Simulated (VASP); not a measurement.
## A VASP study of FeP (Murashkoite) (rev-vdW-DF2 + U): structure first, properties next

Aim: relax FeP (Murashkoite) with rev-vdW-DF2 + U, compute its properties on that cell and hold them against experiment. The steps: full relaxation (rev-vdW-DF2 + U) and second relaxation. The start is a cell from a database of measured crystal structures.

Calculated with VASP 6.6.1; rev-vdW-DF2, DFT+U (Fe d 5 eV), spin-polarised from a ferromagnetic start; plane waves and PAW (Fe, P).

**Measured values to reproduce.**

For FeP, orthorhombic MnP-type (single-phase polycrystalline powder from the elements at 850 C), “NMR study of magnetic structure and hyperfine interactions in binary helimagnet FeP” (2020, arxiv:2008.10975) gives, by powder X-ray diffraction: lattice constant a (a, Pnma setting) 5.203 ± 0.001 Å; lattice constant b (b, Pnma setting) 3.108 ± 0.001 Å; lattice constant c (c, Pnma setting) 5.802 ± 0.001 Å.

**1. Starting point**

Before any relaxation, the start is as follows. It takes space group Pnma (No. 62, orthorhombic). The conventional cell has a = 5.099 Å, b = 3.251 Å, c = 5.695 Å, α = 90.00°, β = 90.00°, γ = 90.00°. Nearest to Fe lie 6 P at 2.23 to 2.36 Å. Nearest to P lie 6 Fe at 2.23 to 2.36 Å. Farther neighbours are not listed.

As a file:

```
Fe P
1.0
     5.09900    0.00000    0.00000
     0.00000    3.25100    0.00000
     0.00000    0.00000    5.69500
Fe P
4 4
Direct
  0.00150 0.25000 0.20070
  0.49850 0.75000 0.70070
  0.50150 0.25000 0.29930
  0.99850 0.75000 0.79930
  0.19260 0.25000 0.57750
  0.30740 0.75000 0.07750
  0.69260 0.25000 0.92250
  0.80740 0.75000 0.42250
```

**2. Full relaxation (rev-vdW-DF2 + U)**

The start need not lie at this functional's minimum. ISIF = 3 frees volume, shape and positions, and EDIFFG sets the threshold on forces and stress at which the search stops. rev-vdW-DF2 revises the exchange of vdW-DF2 for solids. LUSE_VDW switches on a nonlocal correlation term for dispersion. A Hubbard U penalises fractional filling of the localised shell, which semilocal functionals favour.

INCAR reads:

```
SYSTEM = FeP
PREC = Accurate
ENCUT = 400
EDIFF = 1E-06
NELM = 100
ISMEAR = 0
SIGMA = 0.05
LREAL = .FALSE.
ALGO = Normal
GGA = MK
AGGAC = 0
LUSE_VDW = .TRUE.
PARAM1 = 0.1234
PARAM2 = 0.711357
ZAB_VDW = -1.8867
LASPH = .TRUE.
NBANDS = 45
ISPIN = 2
MAGMOM = 3 3 3 3 0 0 0 0
LDAU = .TRUE.
LDAUTYPE = 2
LDAUL = 2 -1
LDAUU = 5 0
LDAUJ = 0 0
LDAUPRINT = 1
LMAXMIX = 4
LORBIT = 11
LWAVE = .FALSE.
LCHARG = .FALSE.
KPAR = 4
IBRION = 2
NSW = 60
ISIF = 3
EDIFFG = -0.01
```

POSCAR reads:

```
FeP
1.0
    5.0990000000      0.0000000000      0.0000000000
    0.0000000000      3.2510000000      0.0000000000
    0.0000000000      0.0000000000      5.6950000000
Fe P
4 4
Direct
    0.0015000000      0.2500000000      0.2007000000
    0.4985000000      0.7500000000      0.7007000000
    0.5015000000      0.2500000000      0.2993000000
    0.9985000000      0.7500000000      0.7993000000
    0.1926000000      0.2500000000      0.5775000000
    0.3074000000      0.7500000000      0.0775000000
    0.6926000000      0.2500000000      0.9225000000
    0.8074000000      0.7500000000      0.4225000000
```

KPOINTS reads:

```
Automatic mesh
0
Gamma
5 7 4
0 0 0
```

Potentials, in the order of the species: Fe and P (PBE family, release 64).

On the command line:

```sh
mpirun -np 4 vasp_std
```

Output:

```text
[banner, memory and clock lines left out]
running    4 mpi-ranks, on    1 nodes
 distrk:  each k-point on    1 cores,    4 groups
 distr:  one band on    1 cores,    1 groups

 POSCAR found type information on POSCAR FeP
 POSCAR found :  2 types and       8 ions
|                                                                             |
|               ----> ADVICE to this user running VASP <----                  |
|                                                                             |
|     You have switched on vdW-DFT.                                           |
|     This routine was written and supplied by Jiri Klimes. We recommend      |
|     that you carefully read and cite the following publications:            |
|       J. Klimes, D.R. Bowler, A. Michelides                                 |
|          J. Phys.: Cond Matt. 22 022201 (2010)                              |
|       J. Klimes, D.R. Bowler, A. Michelides                                 |
|          Phys. Rev. B. 83, 195131 (2011)                                    |
|     and references therein.                                                 |
|                                                                             |

|                                                                             |
|               ----> ADVICE to this user running VASP <----                  |
|                                                                             |
|     You enforced a specific xc type in the INCAR file but a different       |
|     [... a line on the potential file left out ...]
|     I HOPE YOU KNOW WHAT YOU ARE DOING!                                     |
|                                                                             |

 LDA part: xc-table for (Slater+PW92), standard interpolation
 POSCAR, INCAR and KPOINTS ok, starting setup
 FFT: planning ... GRIDC
 FFT: planning ... GRID_SOFT
 FFT: planning ... GRID
 WAVECAR not read
 entering main loop
       N       E                     dE             d eps       ncg     rms          rms(c)
DAV:   1     0.395746653327E+03    0.39575E+03   -0.17827E+04  6480   0.106E+03
DAV:   2     0.697441178893E+01   -0.38877E+03   -0.36233E+03  6510   0.284E+02
DAV:   3    -0.304437421816E+02   -0.37418E+02   -0.35086E+02  7339   0.103E+02
DAV:   4    -0.319358960025E+02   -0.14922E+01   -0.14724E+01  8398   0.200E+01
DAV:   5    -0.319809128000E+02   -0.45017E-01   -0.44966E-01  8153   0.323E+00    0.366E+01
DAV:   6    -0.318635219280E+02    0.11739E+00   -0.46222E+01  8150   0.101E+02    0.264E+01
DAV:   7    -0.269447666702E+02    0.49188E+01   -0.20891E+01  7638   0.709E+01    0.142E+01
DAV:   8    -0.271547063295E+02   -0.20994E+00   -0.16761E+00  8092   0.605E+00    0.733E+00
DAV:   9    -0.271413284634E+02    0.13378E-01   -0.41636E-01  8809   0.668E+00    0.232E+00
DAV:  10    -0.272338621845E+02   -0.92534E-01   -0.28301E-01  9719   0.266E+00    0.119E+00
DAV:  11    -0.273017050149E+02   -0.67843E-01   -0.12110E-01  9368   0.164E+00    0.121E+00
DAV:  12    -0.273113927350E+02   -0.96877E-02   -0.11026E-02  7698   0.678E-01    0.120E+00
DAV:  13    -0.273129381550E+02   -0.15454E-02   -0.53583E-04  7651   0.122E-01    0.121E+00
DAV:  14    -0.272749679040E+02    0.37970E-01   -0.51882E-02 10515   0.120E+00    0.111E+00
DAV:  15    -0.271565229822E+02    0.11844E+00   -0.99132E-01 10216   0.499E+00    0.125E+00
DAV:  16    -0.271042180556E+02    0.52305E-01   -0.40712E-01 10227   0.310E+00    0.142E+00
DAV:  17    -0.270370317657E+02    0.67186E-01   -0.33743E-01 10437   0.283E+00    0.176E+00
DAV:  18    -0.270614094235E+02   -0.24378E-01   -0.29885E-02  8554   0.136E+00    0.158E+00
DAV:  19    -0.271113548944E+02   -0.49945E-01   -0.13705E-01 10406   0.179E+00    0.140E+00
DAV:  20    -0.272031264360E+02   -0.91772E-01   -0.45729E-01 10427   0.324E+00    0.168E+00
DAV:  21    -0.272559955840E+02   -0.52869E-01   -0.15895E-01 10237   0.207E+00    0.184E+00
DAV:  22    -0.273202698995E+02   -0.64274E-01   -0.21710E-01 10388   0.253E+00    0.198E+00
DAV:  23    -0.273830736724E+02   -0.62804E-01   -0.19972E-01 10213   0.238E+00    0.205E+00
DAV:  24    -0.274995978846E+02   -0.11652E+00   -0.77577E-01 10080   0.529E+00    0.217E+00
DAV:  25    -0.275066521619E+02   -0.70543E-02   -0.63490E-01 10447   0.522E+00    0.180E+00
DAV:  26    -0.275742073327E+02   -0.67555E-01   -0.83871E-02  9803   0.303E+00    0.169E+00
DAV:  27    -0.276050226796E+02   -0.30815E-01   -0.74795E-02 10786   0.203E+00    0.138E+00
DAV:  28    -0.276425865727E+02   -0.37564E-01   -0.17046E-01 10561   0.310E+00    0.891E-01
DAV:  29    -0.276665479766E+02   -0.23961E-01   -0.14681E-01 10409   0.347E+00    0.115E+00
DAV:  30    -0.276809137208E+02   -0.14366E-01   -0.23906E-02  9068   0.114E+00    0.103E+00
[...]
DAV:  56    -0.277345988982E+02   -0.17648E-03   -0.24700E-03 10021   0.418E-01    0.121E-01
DAV:  57    -0.277347389642E+02   -0.14007E-03   -0.41018E-03 10477   0.562E-01    0.636E-02
DAV:  58    -0.277344484820E+02    0.29048E-03   -0.76483E-04  9819   0.225E-01    0.972E-02
DAV:  59    -0.277346564233E+02   -0.20794E-03   -0.92296E-05  9615   0.112E-01    0.682E-02
DAV:  60    -0.277348065682E+02   -0.15014E-03   -0.15125E-04 10034   0.116E-01    0.316E-02
DAV:  61    -0.277348734533E+02   -0.66885E-04   -0.13320E-04 10005   0.983E-02    0.200E-02
DAV:  62    -0.277348753541E+02   -0.19008E-05   -0.95564E-05 10345   0.808E-02    0.967E-03
DAV:  63    -0.277348663565E+02    0.89975E-05   -0.35421E-05 10051   0.406E-02    0.155E-02
DAV:  64    -0.277348746962E+02   -0.83396E-05   -0.68670E-06  5893   0.222E-02    0.112E-02
DAV:  65    -0.277348789214E+02   -0.42252E-05   -0.31341E-06  4577   0.180E-02    0.897E-03
DAV:  66    -0.277348829651E+02   -0.40437E-05   -0.22973E-06  4405   0.110E-02    0.786E-03
DAV:  67    -0.277348825740E+02    0.39108E-06   -0.18630E-06  3415   0.134E-02
   1 F= -.27734883E+02 E0= -.27731935E+02  d E =-.277349E+02  mag=     7.9715
 curvature:   0.00 expect dE= 0.000E+00 dE for cont linesearch  0.000E+00
 trial: gam= 0.00000 g(F)=  0.790E-01 g(S)=  0.146E+01 ort = 0.000E+00 (trialstep = 0.100E+01)
 search vector abs. value=  0.154E+01
 bond charge predicted
       N       E                     dE             d eps       ncg     rms          rms(c)
DAV:   1    -0.370801549154E+02   -0.93453E+01   -0.16574E+02  7112   0.132E+02    0.286E+01
DAV:   2    -0.386056667912E+02   -0.15255E+01   -0.82760E+01  7899   0.136E+02    0.296E+01
DAV:   3    -0.284808593338E+02    0.10125E+02   -0.18347E+01  8261   0.585E+01    0.944E+00
DAV:   4    -0.286769103118E+02   -0.19605E+00   -0.26160E+00  8615   0.889E+00    0.549E+00
DAV:   5    -0.286655773502E+02    0.11333E-01   -0.12120E+00 10286   0.730E+00    0.250E+00
DAV:   6    -0.287301219982E+02   -0.64545E-01   -0.26222E-01  8522   0.386E+00    0.198E+00
DAV:   7    -0.287793694775E+02   -0.49247E-01   -0.73130E-02  9462   0.131E+00    0.175E+00
DAV:   8    -0.288617579702E+02   -0.82388E-01   -0.18434E-01 10417   0.228E+00    0.161E+00
DAV:   9    -0.289593240022E+02   -0.97566E-01   -0.29603E-01 10236   0.331E+00    0.107E+00
DAV:  10    -0.289860773949E+02   -0.26753E-01   -0.41238E-02  8922   0.157E+00    0.636E-01
DAV:  11    -0.290023887703E+02   -0.16311E-01   -0.26604E-02  9518   0.955E-01    0.249E-01
DAV:  12    -0.290078023223E+02   -0.54136E-02   -0.10995E-02  8837   0.586E-01    0.172E-01
DAV:  13    -0.290100093997E+02   -0.22071E-02   -0.48146E-03  9558   0.425E-01    0.119E-01
DAV:  14    -0.290107093241E+02   -0.69992E-03   -0.20834E-03  9366   0.283E-01    0.690E-02
DAV:  15    -0.290110729243E+02   -0.36360E-03   -0.72429E-04  9197   0.158E-01    0.594E-02
DAV:  16    -0.290112789373E+02   -0.20601E-03   -0.79892E-04 10147   0.182E-01    0.307E-02
DAV:  17    -0.290113706763E+02   -0.91739E-04   -0.21771E-04  9300   0.955E-02    0.166E-02
DAV:  18    -0.290114018181E+02   -0.31142E-04   -0.13539E-04  9707   0.764E-02    0.101E-02
DAV:  19    -0.290114062983E+02   -0.44802E-05   -0.54607E-05  9753   0.457E-02    0.638E-03
DAV:  20    -0.290114159043E+02   -0.96061E-05   -0.99376E-06  6335   0.220E-02    0.285E-03
DAV:  21    -0.290114172277E+02   -0.13233E-05   -0.19359E-06  4266   0.883E-03    0.226E-03
DAV:  22    -0.290114154253E+02    0.18024E-05   -0.86018E-07  3681   0.705E-03    0.109E-03
DAV:  23    -0.290114149379E+02    0.48742E-06   -0.42549E-07  3588   0.369E-03
   2 F= -.29011415E+02 E0= -.29010028E+02  d E =-.127653E+01  mag=    11.5523
[... from here on, the cycles between the ionic steps are left out ...]
   3 F= -.29129003E+02 E0= -.29127593E+02  d E =-.139412E+01  mag=    11.7611
   4 F= -.29135012E+02 E0= -.29133585E+02  d E =-.140013E+01  mag=    11.7722
   5 F= -.29163202E+02 E0= -.29161350E+02  d E =-.281895E-01  mag=    11.7857
   6 F= -.29172344E+02 E0= -.29170148E+02  d E =-.373320E-01  mag=    11.8144
   7 F= -.29181534E+02 E0= -.29179760E+02  d E =-.919008E-02  mag=    11.7725
   8 F= -.29181558E+02 E0= -.29179792E+02  d E =-.921369E-02  mag=    11.7722
   9 F= -.29184822E+02 E0= -.29183014E+02  d E =-.326407E-02  mag=    11.7739
  10 F= -.29186419E+02 E0= -.29184569E+02  d E =-.486124E-02  mag=    11.7804
  11 F= -.29187864E+02 E0= -.29186086E+02  d E =-.144521E-02  mag=    11.7844
  12 F= -.29188415E+02 E0= -.29186686E+02  d E =-.199540E-02  mag=    11.7881
  13 F= -.29188013E+02 E0= -.29186364E+02  d E =-.159383E-02  mag=    11.7974
  14 F= -.29188503E+02 E0= -.29186793E+02  d E =-.208381E-02  mag=    11.7912
  15 F= -.29189660E+02 E0= -.29187892E+02  d E =-.115710E-02  mag=    11.8095
  16 F= -.29190946E+02 E0= -.29189457E+02  d E =-.244325E-02  mag=    11.8803
  17 F= -.29191976E+02 E0= -.29190546E+02  d E =-.102936E-02  mag=    11.8792
  18 F= -.29192828E+02 E0= -.29191468E+02  d E =-.188191E-02  mag=    11.8746
  19 F= -.29193491E+02 E0= -.29192177E+02  d E =-.663342E-03  mag=    11.8820
  20 F= -.29193874E+02 E0= -.29192592E+02  d E =-.104593E-02  mag=    11.8934
  21 F= -.29193895E+02 E0= -.29192610E+02  d E =-.106679E-02  mag=    11.8920
 curvature:  -3.66 expect dE=-0.362E-03 dE for cont linesearch -0.272E-06
 trial: gam= 0.14037 g(F)=  0.689E-04 g(S)=  0.300E-04 ort = 0.108E-04 (trialstep = 0.164E+01)
 search vector abs. value=  0.133E-03
 bond charge predicted
       N       E                     dE             d eps       ncg     rms          rms(c)
DAV:   1    -0.291936249885E+02    0.27032E-03   -0.43867E-02  6535   0.811E-01    0.171E-01
DAV:   2    -0.291939456646E+02   -0.32068E-03   -0.84580E-04  8218   0.177E-01    0.856E-02
DAV:   3    -0.291940082009E+02   -0.62536E-04   -0.59763E-05  8107   0.651E-02    0.283E-02
DAV:   4    -0.291940072820E+02    0.91884E-06   -0.91049E-06  8645   0.208E-02
  22 F= -.29194007E+02 E0= -.29192712E+02  d E =-.112360E-03  mag=    11.8902
 trial-energy change:   -0.000112  1 .order   -0.000113   -0.000165   -0.000061
 step:   2.6139(harm=  2.6139)  dis= 0.00206  next Energy=   -29.194026 (dE=-0.131E-03)
 reached required accuracy - stopping structural energy minimisation
```

Wall time 36 min (4 MPI ranks of Intel Xeon Platinum 8259CL at 2.50GHz (Skylake/Cascade Lake), shared host); peak memory 2.1 GiB; 2.4 h of CPU time.

The logs omit lines about the potential files and the build; timing stands in the text.

[end of part 1 of 3]

[Lines on the potential files, build, host, timing and source positions are cut from VASP's logs without a mark.]

[Logs are printed without paths, hosts, clocks, repeated set-up lines and the standing remarks that a program may print on its own settings, such as how far it seeks lower states.]

[Hosts, paths, dates, database ids (printed as entryN), source tags and the programs' standing remarks are cut or masked in the printed files.]

[A measured line is paired with the nearest computed mode of its activity, which favours agreement.]

[In band tables of VASP the shares of atoms and orbitals are scaled to a sum of 1 inside the atoms' spheres.]
